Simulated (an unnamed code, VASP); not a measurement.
## MgO (Fm-3m) in two plane-wave programs

One calculation is typed for both programs; each brings its own data sets. How far apart do they land? The cell is taken from a series of runs on this material, whose earlier steps may have relaxed, scaled, displaced or heated it; both programs get it as it stands.

Program: the unnamed code. Level of theory: plane waves, with VASP 6.6.1 beside it; PBE0 form with 31 % exact exchange. Results are calculated unless marked as measured.

## 1. The structure

Symmetry: Fm-3m, No. 225, cubic system. The conventional cell has a = 4.214 Å, b = 4.214 Å, c = 4.214 Å, α = 90.00°, β = 90.00°, γ = 90.00°. Nearest to Mg lie 6 O at 2.11 Å. O has 6 Mg at 2.11 Å nearest. Farther neighbours and most contacts between anions are not listed.

## 2. The unnamed code: single point, PBE0 form with 31 % exact exchange

The unnamed code runs on its default PAW (the set named soft_2) files.

With cell and atoms fixed, the geometry can't cause a difference; cores, projectors, grids and the points listed under the comparison can.

input.yaml reads:

```yaml
crystal:
  lattice:
    - [0.0, 2.107028805, 2.107028805]
    - [2.107028805, 0.0, 2.107028805]
    - [2.107028805, 2.107028805, 0.0]
  atoms:
    - { symbol: Mg, position: [0.0, 0.0, 0.0] }
    - { symbol: O, position: [0.5, 0.5, 0.5] }
basis:
  ecutwfc: 420.0
  ecutrho_ratio: 4
  xc_grid: 2
  fft_grid_basis: typed
  precision: f64
kpoints:
  mp_grid: { grid: [4, 4, 4] }
  band_path: { path: [VBM, CBM], npoints: 1 }
hamiltonian:
  xc: { preset: pbe0, exx: 0.31 }
  pseudopotentials: { kind: paw }
scf:
  max_iter: 100
  occupations: { method: fixed }
output:
  forces: true
checkpoint:
  write: "../host.hyb.run"
  compress: false
  write_wavefunctions: true
  write_every: 100000
```

Command:

```bash
$ dft run input.yaml --threads 10 --pin off --max-ram 65945MiB --backend cuda --events-out ev --progress --plain --runs-dir out
```

Numbers of over 12 decimals in the logs are rounded to 6 here.

The log of the run:

```text
Engine: dft, x86_64-unknown-linux-gnu
Pseudopotentials: kind: paw
Pseudopotential: Mg, paw, valence charge 10, recommended cutoff 420 eV (normal), Mg.paw
Pseudopotential: O, paw, valence charge 6, recommended cutoff 420 eV (normal), O.paw
Functional definition: unnamed
  parameter a_1 = 0.31
  exchange = (1 - a_1)*pbe_x + a_1*exact_x
  correlation = pbe_c
davidson cushion auto → on  (no smearing: the cushion is to keep the highest requested band from converging to the state above it; pin scf.eigensolver.cushion to override)
device memory: the entry about to start is reckoned to put 1.6 GiB on a device that reports 78.6 GiB free
GPU FFT provider: cuFFT
GPU libraries: cuBLAS 13.8.2, cuFFT 12.4.0, cuSOLVER 12.3.4
Crystal: 2 atoms, lattice volume = 18.709 Å³
Basis set: ecut = 420 eV, 339 PW (Γ), exchange–correlation on 40×40×40 points (8 copies of the dense FFT grid, shifted against one another)
Bands: 12, of which v1, the nominal top of the filled ones, is band 8 counted from 1 (7 counted from 0)
Symmetry: 48 space group operations
Space group: Fm-3m (ITA 225), of the structure as read, at distance tolerance 2.7e-5 Å
k-points: 8 of 64
Non-local potential: Mg, projectors of the file, l = 0: 3, l = 1: 2, l = 2: 1
Non-local potential: O, projectors of the file, l = 0: 2, l = 1: 2, l = 2: 1
PAW form: soft (Blöchl's): semilocal exchange-correlation on the pseudo side does not see the compensation charge
PAW frozen core: Mg, regenerated for the run's functional, and the local potential with it (the file was generated under x = pbe(κ = 0.804, μ = 0.219515), c = pbe(β = 0.066725))
PAW frozen core: O, regenerated for the run's functional, and the local potential with it (the file was generated under x = pbe(κ = 0.804, μ = 0.219515), c = pbe(β = 0.066725))
PAW one-centre angular grid: Mg, 110 points (default); XC on 64 Gauss nodes
PAW one-centre angular grid: O, 110 points (default); XC on 64 Gauss nodes
Initial density: superposition of atomic densities (neutral atoms: chi_scale 0, normalization atom), corrected by the library's trained network
Initial wavefunctions: pseudopotential atomic-orbital guess
GPU buffer pool allocated for 8000 grid points (all kernels)
GPU transforms: local potential and band sums: pruned to the plane-wave sphere, on 20×20×20
Functional: x = pbe(κ = 0.804, μ = 0.219515), c = pbe(β = 0.066725), warm-up for x = 0.69 pbe(κ = 0.804, μ = 0.219515) + 0.31 exact, c = pbe(β = 0.066725)
SCF iter   1: F=—  HF=-2494.119707 eV  |F-HF|=—  |Δ(HF+E_count)|=         —  Δρ=7.54e-4  dr2=6.54e-5  ethr=1.77e-3  ⟨swp⟩=2.9  Hψ=692  notcnv=0
preconditioner: auto → none  [insulator: Δε(μ)=4.726 eV  Ē_g=18.558 eV  n_scr=8 (ndim 8)  ℏωp=24.3 eV  f_vac=0.000]
SCF iter   2: F=-2494.119849 eV  HF=-2494.119820 eV  |F-HF|=2.91e-5  |Δ(HF+E_count)|=   1.13e-4  Δρ=4.65e-4  dr2=1.59e-5  ethr=4.09e-7  ⟨swp⟩=4.1  Hψ=305  notcnv=0
SCF 1 stopped early in 2 iterations: F = -2494.119849 eV  dr2 = 1.59e-5
  greatest PAW one-centre occupation: 1.000 electrons in one spin orbital (limit 2), on the Mg atom at site 0 (counted from 0), in its partial waves of l = 0
device memory: the entry about to start is reckoned to put 2.3 GiB on a device that reports 78.6 GiB free
GPU FFT provider: cuFFT
GPU libraries: cuBLAS 13.8.2, cuFFT 12.4.0, cuSOLVER 12.3.4
Initial density: handed on by an earlier stage of this run
Initial wavefunctions: those handed on with the density
GPU buffer pool allocated for 8000 grid points (all kernels)
GPU transforms: local potential and band sums: pruned to the plane-wave sphere, on 20×20×20
Functional: x = 0.69 pbe(κ = 0.804, μ = 0.219515) + 0.31 exact, c = pbe(β = 0.066725)
Exchange kernel: α = 0.3100, full range, Wigner–Seitz truncation, v(0) = 3908.9465 eV·Å³, q-mesh 4×4×4, nearest image of the exchange supercell L = 11.92 Å, pair-density grid 15×15×15, without the augmentation charges, whose exchange is taken in its separable form by FFT convolution over the k-point mesh (sized by the pseudopotential files, 18×18×18 at the most), smooth part of the exact exchange by density-matrix convolution in up to 282.0 MiB of GPU memory as planned if the GPU has room (build and FFT work areas not counted)
Frozen-core exchange: fock
SCF iter   1: F=—  HF=-2494.712660 eV  |F-HF|=—  |Δ(HF+E_count)|=         —  Δρ=9.10e-3  dr2=7.85e-3  ethr=9.91e-7  ⟨swp⟩=5.4  Hψ=458  notcnv=0
preconditioner: auto → none  [insulator: Δε(μ)=7.792 eV  Ē_g=22.676 eV  n_scr=8 (ndim 8)  ℏωp=24.3 eV  f_vac=0.000]
SCF iter   2: F=—  HF=-2494.709321 eV  |F-HF|=—  |Δ(HF+E_count)|=   3.34e-3  Δρ=4.40e-3  dr2=2.21e-3  ethr=9.91e-7  ⟨swp⟩=3.0  Hψ=320  notcnv=0
SCF iter   3: F=—  HF=-2494.715873 eV  |F-HF|=—  |Δ(HF+E_count)|=   6.55e-3  Δρ=1.92e-3  dr2=7.86e-4  ethr=9.91e-7  ⟨swp⟩=4.0  Hψ=336  notcnv=0
SCF iter   4: F=—  HF=-2494.715658 eV  |F-HF|=—  |Δ(HF+E_count)|=   2.15e-4  Δρ=6.50e-4  dr2=7.22e-5  ethr=9.91e-7  ⟨swp⟩=3.1  Hψ=289  notcnv=0
iter 5 solved again at ethr=2.43e-8 eV; its pass at ethr=3.51e-7 eV (dr2=3.88e-6 eV) is discarded
SCF iter   5: F=-2494.715739 eV  HF=-2494.715739 eV  |F-HF|=1.75e-7  |Δ(HF+E_count)|=   8.13e-5  Δρ=1.62e-4  dr2=6.91e-6  ethr=2.43e-8  ⟨swp⟩=2.5  Hψ=468  notcnv=0
SCF 2 stopped early in 5 iterations: F = -2494.715739 eV  dr2 = 6.91e-6
hybrid outer 1: dexx = +8.000e-3 eV, tail = 1.19e-4 eV
GPU FFT provider: cuFFT
GPU libraries: cuBLAS 13.8.2, cuFFT 12.4.0, cuSOLVER 12.3.4
GPU buffer pool allocated for 8000 grid points (all kernels)
GPU transforms: local potential and band sums: pruned to the plane-wave sphere, on 20×20×20
Exchange kernel: α = 0.3100, full range, Wigner–Seitz truncation, v(0) = 3908.9465 eV·Å³, q-mesh 4×4×4, nearest image of the exchange supercell L = 11.92 Å, pair-density grid 15×15×15, without the augmentation charges, whose exchange is taken in its separable form by FFT convolution over the k-point mesh (sized by the pseudopotential files, 18×18×18 at the most), smooth part of the exact exchange by density-matrix convolution in up to 282.0 MiB of GPU memory as planned if the GPU has room (build and FFT work areas not counted)
Frozen-core exchange: fock
SCF iter   1: F=—  HF=-2494.715774 eV  |F-HF|=—  |Δ(HF+E_count)|=         —  Δρ=2.30e-4  dr2=1.03e-5  ethr=3.73e-6  ⟨swp⟩=2.0  Hψ=224  notcnv=0
preconditioner: auto → none  [insulator: Δε(μ)=7.851 eV  Ē_g=22.669 eV  n_scr=8 (ndim 8)  ℏωp=24.3 eV  f_vac=0.000]
SCF iter   2: F=—  HF=-2494.715770 eV  |F-HF|=—  |Δ(HF+E_count)|=   3.37e-6  Δρ=2.03e-5  dr2=1.58e-7  ethr=6.14e-8  ⟨swp⟩=3.0  Hψ=268  notcnv=0
SCF iter   3: F=-2494.715771 eV  HF=-2494.715771 eV  |F-HF|=3.12e-8  |Δ(HF+E_count)|=   4.18e-7  Δρ=1.41e-5  dr2=2.99e-8  ethr=2.16e-10  ⟨swp⟩=4.0  Hψ=341  notcnv=0
SCF 3 converged in 3 iterations: F = -2494.715771 eV  dr2 = 2.99e-8
  Residual-converged pass: ⟨swp⟩=2.0  Hψ=171  notcnv=0  max |occ|·‖R‖ = 6.0e-6 eV (tolerance 6.7e-6 eV)  dr2=2.99e-8  dr2_onsite=7.38e-9  max |Δocc| = 0.0e0
hybrid outer 2: dexx = +5.285e-7 eV, tail = 1.22e-7 eV, Δε = 7.25e-3 eV (about 5.56e-4 eV left of the loop's levels)
device memory: the entry about to start is reckoned to put 0.3 GiB on a device that reports 78.5 GiB free
NSCF: frozen V_eff on 16 k-points, pencils in batches of 32, up to order 56
device memory: the entry about to start is reckoned to put 0.3 GiB on a device that reports 78.5 GiB free
NSCF: frozen V_eff on 14 k-points, pencils in batches of 32, up to order 56
device memory: the entry about to start is reckoned to put 0.2 GiB on a device that reports 78.5 GiB free
NSCF: frozen V_eff on 2 k-points
device memory: the entry about to start is reckoned to put 0.2 GiB on a device that reports 78.5 GiB free
NSCF: frozen V_eff on 2 k-points
device memory: the entry about to start is reckoned to put 0.2 GiB on a device that reports 78.5 GiB free
NSCF: frozen V_eff on 2 k-points
device memory: the entry about to start is reckoned to put 0.2 GiB on a device that reports 78.5 GiB free
NSCF: frozen V_eff on 2 k-points
device memory: the entry about to start is reckoned to put 0.2 GiB on a device that reports 78.5 GiB free
NSCF: frozen V_eff on 2 k-points
device memory: the entry about to start is reckoned to put 0.2 GiB on a device that reports 78.5 GiB free
NSCF: frozen V_eff on 2 k-points
hybrid SCF converged: 2 outer / 8 inner (+2 warm-up), last move |dexx| = 5.28e-7 eV, tail = 1.22e-7 eV
Stability not checked: this state was not tested for a lower state beside it, because the functional holds exact exchange (a hybrid, or Hartree-Fock), whose exchange loop this test does not read (fock_operator; see scf.lower_state_search)
Free energy (F): -2494.715771 eV
Frozen-core exchange: fock
Harris-Foulkes:  -2494.715771 eV  (|F-HF|=3.12e-8)
Internal energy: -2494.715771 eV  (E = F + TS)
E sigma→0 (E₀):  -2494.715771 eV
Fermi energy:    6.068269 eV
--- Per-component energies (eV) ---
  E_band       = -359.887233
  E_kinetic    = 257.072113
  E_local      = -1603.982047  (includes V_loc(G=0)·N_el)
  E_nonlocal   = 140.862908
  E_hartree    = 555.937437
  E_xc         = -75.602417
  E_vxc        = -96.844738  (∫ρ·V_xc dr)
  E_exx        = -97.012388  (= α·E_x^exact, valence–valence)
  E_paw        = -383.163741  (= ΣΔE_a)
  E_vpaw       = 25.151467  (= ΣTr[D̂ρ^β])
  E_aug_tail   = 0.002498  (compensation charges beyond the density's cutoff)
  E_ewald      = -1288.756099
  E_core_change = -0.074034  (= ΣΔE_core)
  E_smearing   = -0.000000  (= −TS)
  E_closure    = -0.000000  (closes the sum)
  Σ components = -2494.715771   (vs F -2494.715771, Δ=0.00e0)
--- Forces (eV/Å), atoms counted from 1 ---
  atom   1  Mg    -0.00000000     0.00000000    -0.00000000
  atom   2  O      0.00000000    -0.00000000    -0.00000000
  max |Σ_I F_I| component: 5.92e-30 eV/Å
--- Band table (eV; the first three rows and the last of 8) ---
  k-point 0: bands = ["-71.6355", "-36.0629", "-36.0629", "-36.0629", "-13.1266", "6.0683", "6.0683", "6.0683", "13.9165", "25.2966"]
  k-point 1: bands = ["-71.6312", "-36.1066", "-36.0667", "-36.0667", "-12.4838", "3.2320", "5.6913", "5.6913", "16.3905", "22.0705"]
  k-point 2: bands = ["-71.6269", "-36.1497", "-36.0705", "-36.0705", "-11.7287", "1.0606", "5.3417", "5.3417", "17.1421", "22.4730"]
  k-point 7: bands = ["-71.6239", "-36.1137", "-36.1137", "-36.0932", "-11.4251", "2.8610", "2.8610", "4.1479", "21.1813", "21.1813"]
  guard bands above this table: 2 of the run's 12 bands. The solve was not asked for them (output.publish_guard_bands: true or output.eigenvalues: true publishes all)
```

Wall time 3.8 s (1 × NVIDIA H100 80GB HBM3 with 10 threads of AMD EPYC 7R13 (Zen 3), shared host); peak memory 1.1 GiB.

The column dr2 measures how far the density is from self-consistency, as an energy; F and HF (Harris–Foulkes) agree once it is small.

## 3. VASP: single point, PBE0 form with 31 % exact exchange

The same cell, functional and mesh now go to VASP, with its own data sets.

Lines of VASP's logs that name or quote its potential files are left out.

The run reads the wave functions of an earlier VASP run, which isn't shown here.

INCAR reads:

```
SYSTEM = MgO
PREC = Accurate
ENCUT = 520
EDIFF = 1E-06
NELM = 100
ISMEAR = 0
SIGMA = 0.01
LREAL = .FALSE.
ALGO = Normal
LHFCALC = .TRUE.
AEXX = 0.31
GGA = PE
LASPH = .TRUE.
NBANDS = 10
PRECFOCK = Fast
LORBIT = 11
LWAVE = .FALSE.
LCHARG = .FALSE.
KPAR = 4
ISIF = 2
```

POSCAR reads:

```
MgO
1.0
    0.0000000000      2.1070288050      2.1070288050
    2.1070288050      0.0000000000      2.1070288050
    2.1070288050      2.1070288050      0.0000000000
Mg O
1 1
Direct
    0.0000000000      0.0000000000      0.0000000000
    0.5000000000      0.5000000000      0.5000000000
```

KPOINTS reads:

```
Automatic mesh
0
Gamma
4 4 4
0 0 0
```

The projector-augmented-wave data sets are Mg and O (PBE family, release 64).

Command:

```bash
$ mpirun -np 4 vasp_std
```

The log of the run:

```text
[banner, memory and clock lines left out]
running    4 mpi-ranks, on    1 nodes
 distrk:  each k-point on    1 cores,    4 groups
 distr:  one band on    1 cores,    1 groups

 POSCAR found type information on POSCAR MgO
 POSCAR found :  2 types and       2 ions
 LDA part: xc-table for (Slater+PW92), standard interpolation
 found WAVECAR, reading the header
 POSCAR, INCAR and KPOINTS ok, starting setup
 FFT: planning ... GRIDC
 FFT: planning ... GRID_SOFT
 FFT: planning ... GRID
 reading WAVECAR
 the WAVECAR file was read successfully
 initial charge from wavefunction
 entering main loop
       N       E                     dE             d eps       ncg     rms          rms(c)
DAV:   1    -0.155050423322E+02   -0.15505E+02   -0.46844E-01   160   0.494E+00    0.330E-01
DAV:   2    -0.155092113400E+02   -0.41690E-02   -0.63026E-03   166   0.589E-01    0.239E-01
DAV:   3    -0.155084167568E+02    0.79458E-03   -0.67499E-04   164   0.175E-01    0.153E-01
DAV:   4    -0.155081832819E+02    0.23347E-03   -0.18163E-04   164   0.937E-02    0.965E-02
DAV:   5    -0.155080981877E+02    0.85094E-04   -0.28721E-05   160   0.620E-02    0.562E-02
DAV:   6    -0.155080689401E+02    0.29248E-04   -0.13389E-05   160   0.440E-02    0.311E-02
DAV:   7    -0.155080595647E+02    0.93754E-05   -0.38051E-06   160   0.232E-02    0.177E-02
DAV:   8    -0.155080563881E+02    0.31766E-05   -0.13487E-06   124   0.123E-02    0.104E-02
DAV:   9    -0.155080553564E+02    0.10317E-05   -0.54229E-07    80   0.765E-03    0.628E-03
DAV:  10    -0.155080550240E+02    0.33234E-06   -0.19068E-07    80   0.513E-03
   1 F= -.15508055E+02 E0= -.15508055E+02  d E =-.767825E-71
```

Parts of OUTCAR (step 3):

```text
ion  position               nearest neighbor table
   1  0.000  0.000  0.000-   2 2.11   2 2.11   2 2.11   2 2.11   2 2.11   2 2.11
   2  0.500  0.500  0.500-   1 2.11   1 2.11   1 2.11   1 2.11   1 2.11   1 2.11

  LATTYP: Found a face centered cubic cell.
 ALAT       =     4.2140576100

 Subroutine GETGRP returns: Found 48 space group operations
 (whereof 48 operations were pure point group operations)

The static configuration has the point symmetry O_h .

 Found      8 irreducible k-points:

   k-points           NKPTS =      8   k-points in BZ     NKDIM =     64   number of bands    NBANDS=     10

   dimension x,y,z NGX =    24 NGY =   24 NGZ =   24
   dimension x,y,z NGXF=    48 NGYF=   48 NGZF=   48

   ENCUT  =  520.0 eV  38.22 Ry    6.18 a.u.   5.54  5.54  5.54*2*pi/ulx,y,z

   NELECT =       8.0000    total number of electrons

 k-points in reciprocal lattice and weights: Automatic mesh
   0.00000000  0.00000000  0.00000000       0.016
   0.25000000  0.00000000  0.00000000       0.125
   0.50000000  0.00000000  0.00000000       0.062
   0.25000000  0.25000000  0.00000000       0.094
   0.50000000  0.25000000  0.00000000       0.375
  -0.25000000  0.25000000  0.00000000       0.188
   0.50000000  0.50000000  0.00000000       0.047
  -0.25000000  0.50000000  0.25000000       0.094

  exchange ACFDT corr.  =         0.00000000  see jH, gK, PRB 81, 115126

 average (electrostatic) potential at core
       1 -29.2688       2 -61.4157

 E-fermi :   1.2349

 k-point     1 :       0.0000    0.0000    0.0000
  band No.  band energies     occupation
      1     -18.0758      2.00000
      2       1.1102      2.00000
      3       1.1102      2.00000
      4       1.1102      2.00000
      5       8.9590      0.00000
      6      20.3330      0.00000
      7      20.3330      0.00000
      8      20.3330      0.00000
      9      24.2104      0.00000
    ...

 k-point     2 :       0.2500    0.0000    0.0000
  band No.  band energies     occupation
      1     -17.4516      2.00000
      2      -1.7258      2.00000
      3       0.7346      2.00000
      4       0.7346      2.00000
      5      11.4285      0.00000
      6      17.1209      0.00000
      7      21.2543      0.00000
      8      21.2543      0.00000
      9      24.8836      0.00000
    ...

 k-point     3 :       0.5000    0.0000    0.0000
  band No.  band energies     occupation
      1     -16.7150      2.00000
      2      -3.8950      2.00000
      3       0.3870      2.00000
      4       0.3870      2.00000
      5      12.1901      0.00000
      6      17.4999      0.00000
      7      20.9038      0.00000
      8      20.9038      0.00000
      9      25.6334      0.00000
    ...

  Total       -0.3650994     -0.3650994     -0.3650994     -0.0000000      0.0000000      0.0000000
  in kB      -31.2665747    -31.2665747    -31.2665747     -0.0000000      0.0000000      0.0000000
  external PRESSURE =     -31.2665747 kB  Pullay stress =       0.0000000 kB

  energy-cutoff  :      520.00
  volume of cell :       18.71
      direct lattice vectors                 reciprocal lattice vectors
     0.000000000  2.107028805  2.107028805    -0.237300980  0.237300980  0.237300980
     2.107028805  0.000000000  2.107028805     0.237300980 -0.237300980  0.237300980
     2.107028805  2.107028805  0.000000000     0.237300980  0.237300980 -0.237300980

 POSITION                                       TOTAL-FORCE (eV/Angst)
 -----------------------------------------------------------------------------------
      0.00000      0.00000      0.00000         0.000000     -0.000000      0.000000
      2.10703      2.10703      2.10703        -0.000000      0.000000     -0.000000
 -----------------------------------------------------------------------------------
    total drift:                                0.000000      0.000000      0.000000

  FREE ENERGIE OF THE ION-ELECTRON SYSTEM (eV)
  ---------------------------------------------------
  free  energy   TOTEN  =       -15.5080550240 eV

  energy  without entropy=      -15.5080550240  energy(sigma->0) =      -15.50805502

 total charge
# of ion       s       p       d       tot
------------------------------------------
    1        0.142   0.177   0.077   0.396
    2        1.547   3.592   0.000   5.139
--------------------------------------------------
tot          1.689   3.769   0.077   5.535

[... 3 further parts left out ...]
```

The run ends at a pressure of -3.13 GPa.

## 4. Side by side

Known differences besides the potentials themselves: exact exchange at q = 0 is treated differently, which shows on coarse meshes; VASP keeps PBE cores, the unnamed code makes them for the functional; fixed occupations in the unnamed code, narrow Gaussian smearing in VASP; the data sets hold 16 valence electrons in the unnamed code (on its default PAW (the set named soft_2) files) and 8 in VASP; the cutoff is 420 eV in the unnamed code and 520 eV in VASP; VASP takes a coarser grid for exact exchange (PRECFOCK = Fast). Total energies have different zeros and are not compared.

Both answers:

| quantity | unnamed code | VASP | difference |
| --- | --- | --- | --- |
| gap on the k mesh (eV) | 7.848 | 7.849 | -0.001 |

A gap on the mesh is an upper bound, since the band edges may lie between its points.

## 5. What came out

| Property | Result |
| --- | --- |
| difference in gap on the k mesh (single point, PBE0 form with 31 % exact exchange) | -5.2e-4 eV |

**Reading.** The difference in gap on the k mesh is -5.2e-4 eV (single point, PBE0 form with 31 % exact exchange), within the 0.08 eV picked in this series as the mark of a large difference. The data sets hold unlike numbers of valence electrons (16 in the unnamed code and 8 in VASP), so part of the differences may come from the potentials. How closely two codes agree says nothing of how well the functional describes the real material.

[Lines on the potential files, build, host, timing and source positions are cut from VASP's logs without a mark.]

[Logs are printed without paths, hosts, clocks, repeated set-up lines and the standing remarks that a program may print on its own settings, such as how far it seeks lower states.]

[Hosts, paths, dates, database ids (printed as entryN), source tags and the programs' standing remarks are cut or masked in the printed files.]

[VASP runs that did not converge can be left out without a line of their own.]
